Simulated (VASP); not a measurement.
# Band-edge properties of SbAs, part 3 of 3

The runs below take SbAs at its given cell and follow the band edges through several levels. The start is a cell from a database of measured crystal structures.

VASP 6.6.1, plane waves and PAW; the level of theory is named at each step.

Still holding for the runs below: The k-mesh is coarse for a metal.

So far. Step 3 (Bands on a dense mesh): At -5.3 GPa the cell is away from the equilibrium volume of this level: left free, it would shrink.

## 6. Bands with HSE06

This step: HSE06; plane waves and PAW (Sb, As) (VASP 6.6.1).

A quarter of screened exact exchange corrects much of the semilocal gap error; its cost forces a coarser mesh.

INCAR reads:

```
SYSTEM = SbAs
PREC = Accurate
ENCUT = 400
EDIFF = 1E-06
NELM = 100
ISMEAR = 0
SIGMA = 0.02
LREAL = .FALSE.
ALGO = Normal
LHFCALC = .TRUE.
AEXX = 0.25
GGA = PE
HFSCREEN = 0.2
LASPH = .TRUE.
NBANDS = 11
PRECFOCK = Fast
LORBIT = 11
LWAVE = .FALSE.
LCHARG = .FALSE.
KPAR = 4
ISIF = 2
```

POSCAR reads:

```
SbAs
1.0
    2.0127501600      1.1620618460      3.6123330000
   -2.0127501600      1.1620618460      3.6123330000
    0.0000000000     -2.3241236930      3.6123330000
Sb As
1 1
Direct
    0.5000000000      0.5000000000      0.5000000000
    0.0000000000      0.0000000000      0.0000000000
```

KPOINTS reads:

```
Automatic mesh
0
Gamma
4 4 4
0 0 0
```

KPOINTS_OPT reads:

```
Line mode
8
Line-mode
Reciprocal
  0.00000000   0.00000000   0.00000000 GAMMA
  0.50000000   0.00000000   0.00000000 L

  0.50000000   0.00000000   0.00000000 L
  0.50000000   0.23565754  -0.23565754 B1

  0.76434246   0.50000000   0.23565754 B
  0.50000000   0.50000000   0.50000000 Z

  0.50000000   0.50000000   0.50000000 Z
  0.00000000   0.00000000   0.00000000 GAMMA

  0.00000000   0.00000000   0.00000000 GAMMA
  0.36782877   0.00000000  -0.36782877 X

  0.63217123   0.36782877   0.00000000 Q
  0.50000000   0.50000000   0.00000000 F

  0.50000000   0.50000000   0.00000000 F
  0.63217123   0.63217123   0.23565754 P1

  0.63217123   0.63217123   0.23565754 P1
  0.50000000   0.50000000   0.50000000 Z

  0.50000000   0.00000000   0.00000000 L
  0.76434246   0.36782877   0.36782877 P
```

PAW data sets: Sb and As (LDA family, release 64).

The run starts from files that an earlier step left in the folder.

Run with:

```console
$ mpirun -np 4 vasp_std
```

Output:

```text
[banner, memory and clock lines left out]
running    4 mpi-ranks, on    1 nodes
 distrk:  each k-point on    1 cores,    4 groups
 distr:  one band on    1 cores,    1 groups

 POSCAR found type information on POSCAR SbAs
 POSCAR found :  2 types and       2 ions
 [... a notice as in an earlier step ...]

 LDA part: xc-table for (Slater+PW92), standard interpolation
 found WAVECAR, reading the header
 POSCAR, INCAR and KPOINTS ok, starting setup
 FFT: planning ... GRIDC
 FFT: planning ... GRID_SOFT
 FFT: planning ... GRID
 reading WAVECAR
 the WAVECAR file was read successfully
 initial charge from wavefunction
 entering main loop
       N       E                     dE             d eps       ncg     rms          rms(c)
DAV:   1    -0.104725338482E+02   -0.10473E+02   -0.17721E+00   286   0.854E+00    0.146E+01
DAV:   2    -0.104763422448E+02   -0.38084E-02   -0.15798E-02   292   0.114E+00    0.921E+00
DAV:   3    -0.104753672883E+02    0.97496E-03   -0.18099E-03   301   0.246E-01    0.551E+00
DAV:   4    -0.104750570616E+02    0.31023E-03   -0.15064E-03   298   0.183E-01    0.330E+00
DAV:   5    -0.104747617222E+02    0.29534E-03   -0.79908E-04   318   0.123E-01    0.197E+00
DAV:   6    -0.104747315878E+02    0.30134E-04   -0.16990E-04   327   0.617E-02    0.117E+00
DAV:   7    -0.104747219796E+02    0.96083E-05   -0.22204E-05   327   0.249E-02    0.689E-01
DAV:   8    -0.104747219427E+02    0.36863E-07   -0.10319E-05   316   0.152E-02    0.407E-01
DAV:   9    -0.104747242586E+02   -0.23159E-05   -0.24124E-06   241   0.823E-03    0.243E-01
DAV:  10    -0.104747261795E+02   -0.19209E-05   -0.59939E-07   182   0.525E-03    0.146E-01
DAV:  11    -0.104747275385E+02   -0.13590E-05   -0.20792E-07   167   0.311E-03    0.875E-02
DAV:  12    -0.104747283790E+02   -0.84052E-06   -0.64729E-08   158   0.183E-03
   1 F= -.10474728E+02 E0= -.10474246E+02  d E =-.964360E-03
 Start KPOINTS_OPT (optional k-point list driver)
k-point batch [1-13\72]
       N       E                     dE             ncg
DAV:   1     0.553879504619E+03   -0.18311E+04      286
DAV:   2     0.155427207016E+03   -0.39845E+03      380
DAV:   3     0.116949713837E+03   -0.38477E+02      346
DAV:   4     0.115921031818E+03   -0.10287E+01      337
DAV:   5     0.115910943232E+03   -0.10089E-01      327
DAV:   6     0.115910821379E+03   -0.12185E-03      310
DAV:   7     0.115910819772E+03   -0.16071E-05      251
DAV:   8     0.115910819676E+03   -0.95532E-07      241
[...]
k-point batch [66-72\72]
       N       E                     dE             ncg
DAV:   1     0.149606883652E+04   -0.18237E+04      154
DAV:   2     0.129954084041E+04   -0.19653E+03      221
DAV:   3     0.128513234808E+04   -0.14408E+02      184
DAV:   4     0.128492267886E+04   -0.20967E+00      175
DAV:   5     0.128492010804E+04   -0.25708E-02      175
DAV:   6     0.128492007817E+04   -0.29874E-04      175
DAV:   7     0.128492007749E+04   -0.68037E-06      143
```

Run time: 2.5 min. Hardware: 4 MPI ranks of Intel Xeon Platinum 8259CL at 2.50GHz (Skylake/Cascade Lake), shared host; peak memory 1.1 GiB; 9.2 min of CPU time.

From OUTCAR (step 6):

```text
   k-points           NKPTS =     13   k-points in BZ     NKDIM =     64   number of bands    NBANDS=     11

   NELECT =      10.0000    total number of electrons

  exchange ACFDT corr.  =         0.00000000  see jH, gK, PRB 81, 115126

 E-fermi :   6.4183

 k-point     1 :       0.0000    0.0000    0.0000
  band No.  band energies     occupation
      1      -8.5174      2.00000
      2       0.8020      2.00000
      3       3.5849      2.00000
      4       4.8386      2.00000
      5       4.8386      2.00000
      6      10.5048      0.00000
      7      10.5048      0.00000
      8      11.0021      0.00000
      9      11.5696      0.00000
     10      12.7205      0.00000
    ...

  Total       -0.9518773     -0.9518773     -3.0142628      0.0000000      0.0000000      0.0000000
  in kB      -30.0838502    -30.0838501    -95.2650389      0.0000000      0.0000000      0.0000000
  external PRESSURE =     -51.8109131 kB  Pullay stress =       0.0000000 kB

 POSITION                                       TOTAL-FORCE (eV/Angst)
 -----------------------------------------------------------------------------------
      0.00000     -0.00000      5.41850         0.000000     -0.000000     -0.000000
      0.00000      0.00000      0.00000        -0.000000      0.000000      0.000000
 -----------------------------------------------------------------------------------
    total drift:                               -0.000000      0.000000      0.000000

  FREE ENERGIE OF THE ION-ELECTRON SYSTEM (eV)
  ---------------------------------------------------
  free  energy   TOTEN  =       -10.4747283790 eV

  energy  without entropy=      -10.4737640193  energy(sigma->0) =      -10.47424620

[... 7 parts as in an earlier step ...]

[... 9 further parts left out ...]
```

The k-mesh is coarse for exact exchange; levels may shift by about 0.1 eV on a finer one.

This step gave:

- free energy (TOTEN): -10.47 eV
- energy at zero smearing: -10.47 eV
- Fermi energy: 6.418 eV
- pressure: -5.181 GPa

The electronic bands at the labelled points (eV, zero at the Fermi level; # counts the bands kept):

| point | #1 | #2 | #3 | #4 | #5 | #6 | #7 | #8 |
| --- | --- | --- | --- | --- | --- | --- | --- | --- |
| Γ | -5.62 | -2.83 | -1.58 | -1.58 | 4.09 | 4.09 | 4.58 | 5.15 |
| 0.43 of the way | -7.53 | -2.46 | -1.53 | -1.05 | 2.04 | 2.16 | 2.69 | 5.98 |
| L | -10.96 | -1.44 | -0.96 | -0.93 | -0.14 | 0.06 | 0.63 | 8.94 |
| 0.57 of the way | -10.48 | -4.46 | -4.33 | -0.65 | -0.38 | 4.40 | 4.84 | 7.89 |
| B1 | -10.07 | -5.79 | -5.73 | -0.07 | 0.40 | 6.09 | 6.29 | 7.19 |
| jump to B | -10.07 | -5.79 | -5.73 | -0.07 | 0.40 | 6.09 | 6.29 | 7.19 |
| 0.43 of the way | -10.75 | -4.55 | -4.32 | 0.17 | 0.71 | 5.38 | 5.73 | 7.00 |
| Z | -11.43 | -0.64 | -0.64 | 0.39 | 0.39 | 0.65 | 1.52 | 9.13 |
| 0.57 of the way | -8.07 | -1.39 | -1.39 | -0.97 | 2.46 | 2.46 | 3.24 | 5.87 |
| Γ | -5.62 | -2.83 | -1.58 | -1.58 | 4.09 | 4.09 | 4.58 | 5.15 |
| 0.43 of the way | -7.88 | -3.36 | -1.30 | -0.26 | 0.64 | 0.73 | 4.80 | 5.88 |
| X | -10.00 | -6.15 | -3.85 | -3.14 | 3.44 | 3.79 | 5.73 | 7.15 |
| jump to Q | -10.00 | -6.15 | -3.85 | -3.14 | 3.44 | 3.79 | 5.73 | 7.15 |
| 0.43 of the way | -9.21 | -6.56 | -4.38 | -3.61 | 3.79 | 5.01 | 5.20 | 7.67 |
| F | -8.65 | -6.77 | -4.65 | -3.84 | 2.83 | 6.05 | 6.33 | 7.96 |
| 0.43 of the way | -9.01 | -6.69 | -4.29 | -3.73 | 3.11 | 5.50 | 5.97 | 7.75 |
| P1 | -10.03 | -6.32 | -3.27 | -3.20 | 3.97 | 4.18 | 4.90 | 6.99 |
| 0.57 of the way | -11.12 | -3.61 | -1.94 | -1.31 | 1.99 | 2.81 | 4.60 | 7.26 |
| Z | -11.43 | -0.64 | -0.64 | 0.39 | 0.39 | 0.65 | 1.52 | 9.13 |
| jump to L | -10.96 | -1.44 | -0.96 | -0.93 | -0.14 | 0.06 | 0.63 | 8.94 |
| 0.43 of the way | -10.76 | -4.11 | -2.09 | -1.52 | 1.38 | 1.86 | 2.92 | 6.74 |
| P | -10.03 | -6.32 | -3.27 | -3.20 | 3.97 | 4.18 | 4.90 | 6.99 |

Of the projections kept (Sb, As), the largest for each band there; the rest of the weight can lie on other orbitals:

| point | #1 | #2 | #3 | #4 | #5 | #6 | #7 | #8 |
| --- | --- | --- | --- | --- | --- | --- | --- | --- |
| Γ | Sb 0.52 | As 0.55 | As 0.60 | As 0.60 | Sb 0.65 | Sb 0.65 | Sb 0.60 | Sb 0.66 |
| L | Sb 0.90 | As 0.90 | As 0.93 | Sb 0.81 | Sb 0.94 | Sb 0.72 | As 0.53 | Sb 0.61 |
| B1 | Sb 0.95 | Sb 0.53 | Sb 0.50 | As 0.79 | Sb 0.83 | As 0.77 | As 0.69 | Sb 0.71 |
| B | Sb 0.95 | Sb 0.53 | Sb 0.50 | As 0.79 | Sb 0.83 | As 0.77 | As 0.69 | Sb 0.71 |
| Z | Sb 0.90 | As 0.93 | As 0.93 | Sb 0.94 | Sb 0.94 | Sb 0.57 | As 0.53 | As 0.55 |
| Γ | Sb 0.52 | As 0.55 | As 0.60 | As 0.60 | Sb 0.65 | Sb 0.65 | Sb 0.60 | Sb 0.66 |

The electronic bands as a text plot (rows in eV, shown from -8.0 to 5.2 only; labels by their first letter):

```
    4.9 |*          *      *         *   *      *    **        **
    4.3 |**         *      *        *****       *    **  *
    3.8 | *        *        *      ** **       *     ***      * *
    3.2 |  *       *              **  **       * *  *  ** *    **
    2.7 |   *     *         *    **          **   **    **    **
    2.1 |   **    *          *  *       *    **          **  **
    1.6 |    **  *           *** *          *             **
    1.0 |    * * *              *           *               **
    0.5 |     * *      *********         ***               * *
   -0.1 |      **    *********  *        ***                *
   -0.6 |    *** *****        ** *        **              ***
   -1.2 |  ** *****          *  ***   ******             *  **
   -1.7 |***** ***           *     ******   *           ***  *
   -2.2 |   ***   *         *       *       ***        ** * * **
   -2.8 |***      *         *        ****             **       **
   -3.3 |          *       *             *   ****    *   *   *
   -3.9 |          *       *              **   * ****
   -4.4 |           *     *                     ****    *
   -5.0 |            *   *                  *                 *
   -5.5 |*            ***            *       **        *       *
   -6.1 | *                         * **       *      *         *
   -6.6 |  *                            *       ******
   -7.2 |                          *
   -7.7 |   *                            *
         Γ       L    B|B     Z      Γ        X|Q F  P    Z|L   P
```

## 7. Outcome

```
gap, LDA                               : none
gap with spin-orbit coupling           : none
gap, HSE06 without spin-orbit coupling : none
```

In words: At this level the bands overlap or touch. Masses were not obtained, since there is no gap at this level. The strain response was not obtained, since there is no gap at this level.

[Lines on the potential files, build, host, timing and source positions are cut from VASP's logs without a mark.]

[Logs are printed without paths, hosts, clocks, repeated set-up lines and the standing remarks that a program may print on its own settings, such as how far it seeks lower states.]

[Hosts, paths, dates, database ids (printed as entryN), source tags and the programs' standing remarks are cut or masked in the printed files.]

[In band tables of VASP the shares of atoms and orbitals are scaled to a sum of 1 inside the atoms' spheres.]
